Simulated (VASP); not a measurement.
**Vibrations of SmS: a test of the settings**

How far do the zone-centre frequencies of SmS depend on the numerical settings? The starting structure is a computed structure from the Materials Project.

Calculated with VASP 6.6.1; Kohn-Sham DFT with plane waves and PAW; LDA+U (Sm f 6 eV).

### 1. The starting structure

Symmetry: Fm-3m, No. 225, cubic system. The conventional cell has a = 5.662 Å, b = 5.662 Å, c = 5.662 Å, α = 90.00°, β = 90.00°, γ = 90.00°. Nearest to Sm lie 6 S at 2.83 Å. S has 6 Sm at 2.83 Å nearest. Farther neighbours and most contacts between anions are not listed.

As a file:

```cif
data_structure
_symmetry_space_group_name_H-M 'P 1'
_symmetry_Int_Tables_number 1
_cell_length_a 4.0036
_cell_length_b 4.0036
_cell_length_c 4.0036
_cell_angle_alpha 60.000
_cell_angle_beta 60.000
_cell_angle_gamma 60.000
_cell_volume 45.38
loop_
_atom_site_label
_atom_site_type_symbol
_atom_site_fract_x
_atom_site_fract_y
_atom_site_fract_z
_atom_site_occupancy
Sm1 Sm 0.50000 0.50000 0.50000 1
S2 S 0.00000 0.00000 0.00000 1
```

### 2. Reference modes

The cell comes from a relaxation at this level, not shown (48.94 Å³).

Contents of INCAR:

```
SYSTEM = SmS
PREC = Accurate
ENCUT = 450
EDIFF = 1E-08
NELM = 100
ISMEAR = 1
SIGMA = 0.15
LREAL = .FALSE.
ALGO = Normal
GGA = CA
NBANDS = 18
ISPIN = 2
MAGMOM = 5 0
LDAU = .TRUE.
LDAUTYPE = 2
LDAUL = 3 -1
LDAUU = 6 0
LDAUJ = 0 0
LDAUPRINT = 1
LASPH = .TRUE.
LMAXMIX = 6
LORBIT = 11
LWAVE = .FALSE.
LCHARG = .FALSE.
KPAR = 2
IBRION = 6
NFREE = 2
POTIM = 0.015
NSW = 1
ISIF = 2
```

Contents of POSCAR:

```
SmS
1.0
    0.0000000000      2.9031436860      2.9031436860
    2.9031436860      0.0000000000      2.9031436860
    2.9031436860      2.9031436860      0.0000000000
Sm S
1 1
Direct
    0.5000000000      0.5000000000      0.5000000000
    0.0000000000      0.0000000000      0.0000000000
```

Contents of KPOINTS:

```
Automatic mesh
0
Gamma
12 12 12
0 0 0
```

Potentials, in the order of the species: Sm and S (PBE family, release 64).

Started as:

```bash
$ mpirun -np 2 vasp_std
```

The program printed:

```text
[banner, memory and clock lines left out]
running    2 mpi-ranks, on    1 nodes
 distrk:  each k-point on    1 cores,    2 groups
 distr:  one band on    1 cores,    1 groups

 POSCAR found type information on POSCAR SmS
 POSCAR found :  2 types and       2 ions
|                                                                             |
|               ----> ADVICE to this user running VASP <----                  |
|                                                                             |
|     You enforced a specific xc type in the INCAR file but a different       |
|     [... a line on the potential file left out ...]
|     I HOPE YOU KNOW WHAT YOU ARE DOING!                                     |
|                                                                             |

 LDA part: xc-table for (Slater(with rela. corr.)+CA(PZ))
 , standard interpolation
 POSCAR, INCAR and KPOINTS ok, starting setup
 FFT: planning ... GRIDC
 FFT: planning ... GRID_SOFT
 FFT: planning ... GRID
 WAVECAR not read
 entering main loop
       N       E                     dE             d eps       ncg     rms          rms(c)
DAV:   1     0.134360654410E+03    0.13436E+03   -0.74856E+03  6442   0.402E+03
DAV:   2     0.113379560491E+02   -0.12302E+03   -0.11208E+03  6514   0.329E+02
DAV:   3    -0.826062722560E+01   -0.19599E+02   -0.19146E+02  8352   0.133E+02
DAV:   4    -0.102501494486E+02   -0.19895E+01   -0.19345E+01 10044   0.330E+01
DAV:   5    -0.104021576170E+02   -0.15201E+00   -0.15153E+00  8864   0.818E+00    0.315E+01
DAV:   6    -0.174022441485E+02   -0.70001E+01   -0.19840E+01  8784   0.760E+01    0.290E+01
DAV:   7    -0.151977162194E+02    0.22045E+01   -0.11161E+01  6980   0.103E+02    0.169E+01
DAV:   8    -0.167575467890E+02   -0.15598E+01   -0.73690E+00  9226   0.358E+01    0.103E+01
DAV:   9    -0.170861220009E+02   -0.32858E+00   -0.56664E-01  8772   0.125E+01    0.699E+00
DAV:  10    -0.173773330439E+02   -0.29121E+00   -0.85789E-02  9570   0.496E+00    0.260E+00
DAV:  11    -0.174333496295E+02   -0.56017E-01   -0.20020E-02  9796   0.342E+00    0.168E+00
DAV:  12    -0.174404756882E+02   -0.71261E-02   -0.12425E-02  8886   0.212E+00    0.152E+00
DAV:  13    -0.174427356010E+02   -0.22599E-02   -0.31654E-03  9986   0.963E-01    0.134E+00
DAV:  14    -0.174427294838E+02    0.61173E-05   -0.35187E-04  7480   0.108E-01    0.137E+00
[...]
DAV:  19    -0.174443008802E+02    0.81635E-05   -0.89794E-06  9842   0.371E-02    0.523E-01
DAV:  20    -0.174443108260E+02   -0.99458E-05   -0.28647E-06  9638   0.288E-02    0.453E-01
DAV:  21    -0.174443110483E+02   -0.22230E-06   -0.12153E-06  9466   0.200E-02    0.377E-01
DAV:  22    -0.174443109207E+02    0.12754E-06   -0.33327E-06  9108   0.369E-02    0.201E-01
DAV:  23    -0.174443107838E+02    0.13692E-06   -0.38806E-07  9130   0.824E-03    0.173E-01
DAV:  24    -0.174443110639E+02   -0.28008E-06   -0.18256E-06  7930   0.183E-02    0.224E-02
DAV:  25    -0.174443111492E+02   -0.85256E-07   -0.37294E-07  9048   0.733E-03    0.138E-02
DAV:  26    -0.174443111546E+02   -0.54652E-08   -0.57707E-08  8224   0.398E-03
   1 F= -.17444311E+02 E0= -.17444833E+02  d E =0.156487E-02  mag=     5.9947
[...]
2 F= -.17443890E+02 E0= -.17444411E+02  d E =0.156286E-02  mag=     5.9948
[...]
3 F= -.17443890E+02 E0= -.17444411E+02  d E =0.156269E-02  mag=     5.9948
[...]
4 F= -.17443892E+02 E0= -.17444413E+02  d E =0.156289E-02  mag=     5.9948
 Finite differences progress:
  Degree of freedom:   2/  2
  Displacement:        1/  2
  Total:               3/  4
 bond charge predicted
       N       E                     dE             d eps       ncg     rms          rms(c)
DAV:   1    -0.174385407191E+02    0.53511E-02   -0.64950E-01 11788   0.309E+00    0.262E-01
DAV:   2    -0.174440936707E+02   -0.55530E-02   -0.59312E-02 21382   0.235E+00    0.178E-01
DAV:   3    -0.174439792772E+02    0.11439E-03   -0.10531E-03 17196   0.186E-01    0.889E-02
DAV:   4    -0.174438903795E+02    0.88898E-04   -0.40605E-04 19568   0.128E-01    0.698E-02
DAV:   5    -0.174438907940E+02   -0.41443E-06   -0.10432E-04 17916   0.574E-02    0.194E-02
DAV:   6    -0.174438918457E+02   -0.10518E-05   -0.25798E-05 21396   0.406E-02    0.202E-02
DAV:   7    -0.174438920167E+02   -0.17093E-06   -0.28070E-06 18868   0.974E-03    0.109E-02
DAV:   8    -0.174438918327E+02    0.18396E-06   -0.13983E-06 21840   0.123E-02    0.488E-03
DAV:   9    -0.174438918139E+02    0.18801E-07   -0.30588E-07 19598   0.491E-03    0.214E-03
DAV:  10    -0.174438918167E+02   -0.27494E-08   -0.10303E-07 20582   0.234E-03    0.129E-03
DAV:  11    -0.174438918180E+02   -0.13783E-08   -0.14892E-08 14178   0.146E-03
   5 F= -.17443892E+02 E0= -.17444413E+02  d E =0.156276E-02  mag=     5.9948
 Finite differences progress:
  Degree of freedom:   2/  2
  Displacement:        2/  2
  Total:               4/  4
```

The job ended after 5.3 min (2 MPI ranks of AMD EPYC 9R45, shared host; peak memory 0.8 GiB).

Lines that name or quote the potential files are left out of all logs, and their timing lines are given in words.

Parts of OUTCAR (step 2):

```text
ion  position               nearest neighbor table
   1  0.500  0.500  0.500-   2 2.90   2 2.90   2 2.90   2 2.90   2 2.90   2 2.90
   2  0.000  0.000  0.000-   1 2.90   1 2.90   1 2.90   1 2.90   1 2.90   1 2.90

  LATTYP: Found a face centered cubic cell.
 ALAT       =     5.8062873720

 Subroutine GETGRP returns: Found 48 space group operations
 (whereof 48 operations were pure point group operations)

The static configuration has the point symmetry O_h .

 Found     72 irreducible k-points:

   k-points           NKPTS =     72   k-points in BZ     NKDIM =     72   number of bands    NBANDS=     18

   dimension x,y,z NGX =    28 NGY =   28 NGZ =   28
   dimension x,y,z NGXF=    56 NGYF=   56 NGZF=   56

   ENCUT  =  450.0 eV  33.07 Ry    5.75 a.u.   7.10  7.10  7.10*2*pi/ulx,y,z

   NELECT =      22.0000    total number of electrons

 k-points in reciprocal lattice and weights: Automatic mesh
   0.00000000  0.00000000  0.00000000       0.001
   0.08333333  0.00000000  0.00000000       0.005
   0.16666667  0.00000000  0.00000000       0.005
   0.25000000  0.00000000  0.00000000       0.005
   0.33333333  0.00000000  0.00000000       0.005
   0.41666667  0.00000000  0.00000000       0.005
   0.50000000  0.00000000  0.00000000       0.002
   0.08333333  0.08333333  0.00000000       0.003
   0.16666667  0.08333333  0.00000000       0.014
[...]
-0.33333333  0.50000000  0.16666667       0.007
  -0.25000000  0.50000000  0.25000000       0.003

atom =   1  type =  1  l = 3

 onsite density matrix

spin component  1

  0.9552  0.0000 -0.0088 -0.0000  0.0000 -0.0000  0.0000
  0.0000  0.0004 -0.0000 -0.0000 -0.0000 -0.0000  0.0000
 -0.0088 -0.0000  0.9598 -0.0000 -0.0000 -0.0000  0.0000
 -0.0000 -0.0000 -0.0000  0.9484  0.0000  0.0000 -0.0000
  0.0000 -0.0000 -0.0000  0.0000  0.9598  0.0000  0.0088
 -0.0000 -0.0000 -0.0000  0.0000  0.0000  0.9666 -0.0000
  0.0000  0.0000  0.0000 -0.0000  0.0088 -0.0000  0.9552

spin component  2

  0.0026  0.0000  0.0012  0.0000  0.0000  0.0000 -0.0000
  0.0000  0.0000 -0.0000 -0.0000  0.0000 -0.0000  0.0000
  0.0012 -0.0000  0.0019  0.0000  0.0000  0.0000 -0.0000
  0.0000 -0.0000  0.0000  0.0035 -0.0000 -0.0000 -0.0000
  0.0000  0.0000  0.0000 -0.0000  0.0019 -0.0000 -0.0012
  0.0000 -0.0000  0.0000 -0.0000 -0.0000  0.0010 -0.0000
 -0.0000  0.0000 -0.0000 -0.0000 -0.0012 -0.0000  0.0026

 occupancies and eigenvectors

  o =  0.0000  v =  0.0000  0.0000  0.0000  0.0000  0.0000  0.0000  0.0000 -0.0000  1.0000  0.0000  0.0000 -0.0000  0.0000 -0.0000      0.0000  0.0000  0.0000  0.0000  0.0000  0.0000  0.0000  0.0000  0.0000  0.0000  0.0000  0.0000  0.0000  0.0000
  o =  0.0004  v =  0.0000  1.0000  0.0000  0.0000 -0.0000 -0.0000 -0.0000  0.0000  0.0000  0.0000  0.0000  0.0000  0.0000  0.0000      0.0000  0.0000  0.0000  0.0000  0.0000  0.0000  0.0000  0.0000  0.0000  0.0000  0.0000  0.0000  0.0000  0.0000
  o =  0.0010  v =  0.0000  0.0000  0.0000  0.0000  0.0000  0.0000  0.0000  0.0000  0.0000 -0.0000  0.0000  0.7906  0.0000  0.6124      0.0000  0.0000  0.0000  0.0000  0.0000  0.0000  0.0000  0.0000  0.0000  0.0000  0.0000  0.0000  0.0000  0.0000
  o =  0.0010  v =  0.0000  0.0000  0.0000  0.0000  0.0000  0.0000  0.0000  0.6122  0.0000 -0.7907  0.0000 -0.0000  0.0003 -0.0000      0.0000  0.0000  0.0000  0.0000  0.0000  0.0000  0.0000  0.0000  0.0000  0.0000  0.0000  0.0000  0.0000  0.0000
  o =  0.0010  v =  0.0000  0.0000  0.0000  0.0000  0.0000  0.0000  0.0000  0.0002  0.0000 -0.0003 -0.0002  0.0000 -1.0000  0.0000      0.0000  0.0000  0.0000  0.0000  0.0000  0.0000  0.0000  0.0000  0.0000  0.0000  0.0000  0.0000  0.0000  0.0000
  o =  0.0035  v =  0.0000  0.0000  0.0000  0.0000  0.0000  0.0000  0.0000  0.0103 -0.0000  0.0080 -0.9999  0.0000  0.0002 -0.0000      0.0000  0.0000  0.0000  0.0000  0.0000  0.0000  0.0000  0.0000  0.0000  0.0000  0.0000  0.0000  0.0000  0.0000
  o =  0.0035  v =  0.0000  0.0000  0.0000  0.0000  0.0000  0.0000  0.0000  0.7906 -0.0000  0.6121  0.0130 -0.0000 -0.0000  0.0000      0.0000  0.0000  0.0000  0.0000  0.0000  0.0000  0.0000  0.0000  0.0000  0.0000  0.0000  0.0000  0.0000  0.0000
  o =  0.0035  v =  0.0000  0.0000  0.0000  0.0000  0.0000  0.0000  0.0000  0.0000  0.0000  0.0000  0.0000  0.6124 -0.0000 -0.7906      0.0000  0.0000  0.0000  0.0000  0.0000  0.0000  0.0000  0.0000  0.0000  0.0000  0.0000  0.0000  0.0000  0.0000
  o =  0.9484  v =  0.0000  0.0000  0.0000  0.0000 -0.6124 -0.0000  0.7906  0.0000  0.0000  0.0000  0.0000  0.0000  0.0000  0.0000      0.0000  0.0000  0.0000  0.0000  0.0000  0.0000  0.0000  0.0000  0.0000  0.0000  0.0000  0.0000  0.0000  0.0000
  o =  0.9484  v =  0.0004 -0.0000  0.0003  1.0000  0.0000 -0.0004 -0.0000  0.0000  0.0000  0.0000  0.0000  0.0000  0.0000  0.0000      0.0000  0.0000  0.0000  0.0000  0.0000  0.0000  0.0000  0.0000  0.0000  0.0000  0.0000  0.0000  0.0000  0.0000
  o =  0.9484  v =  0.7908 -0.0000  0.6121 -0.0006  0.0000  0.0000 -0.0000  0.0000  0.0000  0.0000  0.0000  0.0000  0.0000  0.0000      0.0000  0.0000  0.0000  0.0000  0.0000  0.0000  0.0000  0.0000  0.0000  0.0000  0.0000  0.0000  0.0000  0.0000
  o =  0.9666  v = -0.6118 -0.0000  0.7904  0.0000  0.0000  0.0315  0.0000  0.0000  0.0000  0.0000  0.0000  0.0000  0.0000  0.0000      0.0000  0.0000  0.0000  0.0000  0.0000  0.0000  0.0000  0.0000  0.0000  0.0000  0.0000  0.0000  0.0000  0.0000
  o =  0.9666  v = -0.0193 -0.0000  0.0249 -0.0004  0.0000 -0.9995  0.0000  0.0000  0.0000  0.0000  0.0000  0.0000  0.0000  0.0000      0.0000  0.0000  0.0000  0.0000  0.0000  0.0000  0.0000  0.0000  0.0000  0.0000  0.0000  0.0000  0.0000  0.0000
  o =  0.9666  v = -0.0000 -0.0000  0.0000 -0.0000 -0.7906 -0.0000 -0.6124  0.0000  0.0000  0.0000  0.0000  0.0000  0.0000  0.0000      0.0000  0.0000  0.0000  0.0000  0.0000  0.0000  0.0000  0.0000  0.0000  0.0000  0.0000  0.0000  0.0000  0.0000

 average (electrostatic) potential at core
       1 -37.5929       2 -87.1684

 E-fermi :   4.0288

 spin component 1
 k-point     1 :       0.0000    0.0000    0.0000
  band No.  band energies     occupation
    ...
      7       1.5923      1.00000
      8       1.5923      1.00000
      9       3.2728      1.00000
     10       3.2729      1.00000
     11       3.2729      1.00000
     12       4.1905     -0.03143
     13       4.1905     -0.03143
     14       4.1906     -0.03147
     15       5.6161     -0.00000
     16       5.6172     -0.00000
    ...

 k-point     2 :       0.0833    0.0000    0.0000
  band No.  band energies     occupation
    ...
      8       1.5112      1.00000
      9       3.2582      1.00000
     10       3.2582      1.00000
     11       3.2733      1.00000
     12       4.0177      0.56225
     13       4.0649      0.30281
     14       4.0657      0.29860
     15       5.6774     -0.00000
     16       5.7710     -0.00000
     17       5.7711     -0.00000
    ...

 k-point     3 :       0.1667    0.0000    0.0000
  band No.  band energies     occupation
    ...
     10       3.2224      1.00000
     11       3.2744      1.00000
     12       3.7778      1.01972
     13       3.8497      1.03531
     14       3.8500      1.03528
     15       5.7941     -0.00000
     16       6.1718     -0.00000
     17       6.1719     -0.00000
     18       7.2809      0.00000

 k-point     4 :       0.2500    0.0000    0.0000
  band No.  band energies     occupation
    ...
     10       3.1823      1.00000
     11       3.2759      1.00000
     12       3.6167      1.00036
     13       3.6873      1.00296
     14       3.6874      1.00297
     15       6.0468     -0.00000
     16       6.7660     -0.00000
     17       6.7660     -0.00000
     18       8.2717      0.00000

 k-point     5 :       0.3333    0.0000    0.0000
  band No.  band energies     occupation
    ...
     10       3.1493      1.00000
     11       3.2774      1.00000
     12       3.5248      1.00001
     13       3.5904      1.00014
     14       3.5905      1.00014
     15       6.4836     -0.00000
     16       7.5009      0.00000
     17       7.5009      0.00000
     18       8.8885      0.00000

 k-point     6 :       0.4167    0.0000    0.0000
  band No.  band energies     occupation
    ...
     10       3.1286      1.00000
     11       3.2784      1.00000
     12       3.4802      1.00000
     13       3.5411      1.00002
     14       3.5412      1.00002
     15       7.1001      0.00000
     16       8.2429      0.00000
     17       8.2431      0.00000
     18       8.6553      0.00000

  Total        0.0173097      0.0109661      0.0109661      0.0000000      0.0000000     -0.0000000
  in kB        0.5667132      0.3590280      0.3590280      0.0000000      0.0000000     -0.0000000
  external PRESSURE =       0.4282564 kB  Pullay stress =       0.0000000 kB

  energy-cutoff  :      450.00
  volume of cell :       48.94
      direct lattice vectors                 reciprocal lattice vectors
     0.000000000  2.903143686  2.903143686    -0.172227094  0.172227094  0.172227094
     2.903143686  0.000000000  2.903143686     0.172227094 -0.172227094  0.172227094
     2.903143686  2.903143686  0.000000000     0.172227094  0.172227094 -0.172227094

 POSITION                                       TOTAL-FORCE (eV/Angst)
 -----------------------------------------------------------------------------------
      2.90314      2.90314      2.90314        -0.055935      0.000000      0.000000
     -0.01500      0.00000      0.00000         0.055935      0.000000      0.000000
 -----------------------------------------------------------------------------------
    total drift:                               -0.000079     -0.000000     -0.000000

  FREE ENERGIE OF THE ION-ELECTRON SYSTEM (eV)
  ---------------------------------------------------
  free  energy   TOTEN  =       -17.4438918180 eV

  energy  without entropy=      -17.4454545810  energy(sigma->0) =      -17.44441274

 Eigenvectors and eigenvalues of the dynamical matrix
 ----------------------------------------------------

   1 f  =    5.874101 THz    36.908066 2PiTHz  195.938921 cm-1    24.293319 meV
             X         Y         Z           dx          dy          dz
      2.903144  2.903144  2.903144     0.000000    0.419560    0.000000
      0.000000  0.000000  0.000000     0.000000   -0.907728    0.000000

   2 f  =    5.874101 THz    36.908066 2PiTHz  195.938921 cm-1    24.293319 meV
             X         Y         Z           dx          dy          dz
      2.903144  2.903144  2.903144     0.000000    0.000000   -0.419560
      0.000000  0.000000  0.000000     0.000000    0.000000    0.907728

   3 f  =    5.874101 THz    36.908066 2PiTHz  195.938921 cm-1    24.293319 meV
             X         Y         Z           dx          dy          dz
      2.903144  2.903144  2.903144     0.419560   -0.000000    0.000000
      0.000000  0.000000  0.000000    -0.907728   -0.000000    0.000000

   4 f/i=    0.001970 THz     0.012377 2PiTHz    0.065705 cm-1     0.008146 meV
             X         Y         Z           dx          dy          dz
      2.903144  2.903144  2.903144    -0.009630   -0.774424   -0.473439
      0.000000  0.000000  0.000000    -0.004451   -0.357946   -0.218828

   5 f/i=    0.001970 THz     0.012377 2PiTHz    0.065705 cm-1     0.008146 meV
             X         Y         Z           dx          dy          dz
      2.903144  2.903144  2.903144     0.866739    0.132742   -0.234761
      0.000000  0.000000  0.000000     0.400615    0.061354   -0.108509

   6 f/i=    0.001970 THz     0.012377 2PiTHz    0.065705 cm-1     0.008146 meV
             X         Y         Z           dx          dy          dz
      2.903144  2.903144  2.903144     0.269519   -0.454551    0.738046
      0.000000  0.000000  0.000000     0.124574   -0.210098    0.341132

 ELASTIC MODULI CONTR FROM IONIC RELAXATION (kBar)
 Direction    XX          YY          ZZ          XY          YZ          ZX
 --------------------------------------------------------------------------------
 XX           0.0000      0.0000      0.0000      0.0000      0.0000      0.0000
 YY           0.0000      0.0000      0.0000      0.0000      0.0000      0.0000
 ZZ           0.0000      0.0000      0.0000      0.0000      0.0000      0.0000
 XY           0.0000      0.0000      0.0000      0.0000      0.0000      0.0000
 YZ           0.0000      0.0000      0.0000      0.0000      0.0000      0.0000
 ZX           0.0000      0.0000      0.0000      0.0000      0.0000      0.0000
 --------------------------------------------------------------------------------

 total charge
# of ion       s       p       d       f       tot
--------------------------------------------------
    1        2.018   5.652   0.320   5.750  13.741
    2        1.311   2.427   0.000   0.000   3.739
--------------------------------------------------
tot          3.330   8.079   0.320   5.750  17.479

 magnetization (x)
# of ion       s       p       d       f       tot
--------------------------------------------------
    1       -0.012  -0.070   0.064   5.724   5.706
    2       -0.007  -0.057   0.000   0.000  -0.063
--------------------------------------------------
tot         -0.018  -0.127   0.064   5.724   5.643

[... 6 further parts left out ...]
```

The last energy, forces, stress and levels in OUTCAR belong to the last displaced cell, not to the cell of POSCAR. DFT+U on an f shell has many metastable occupations, and no search among them was made. The PAW data sets were made with PBE, a small mismatch for LDA.

Reference: the zone-centre mode is T1u 195.9 cm⁻¹.

[end of part 1 of 2]

[Lines on the potential files, build, host, timing and source positions are cut from VASP's logs without a mark.]

[Logs are printed without paths, hosts, clocks, repeated set-up lines and the standing remarks that a program may print on its own settings, such as how far it seeks lower states.]

[Hosts, paths, dates, database ids (printed as entryN), source tags and the programs' standing remarks are cut or masked in the printed files.]
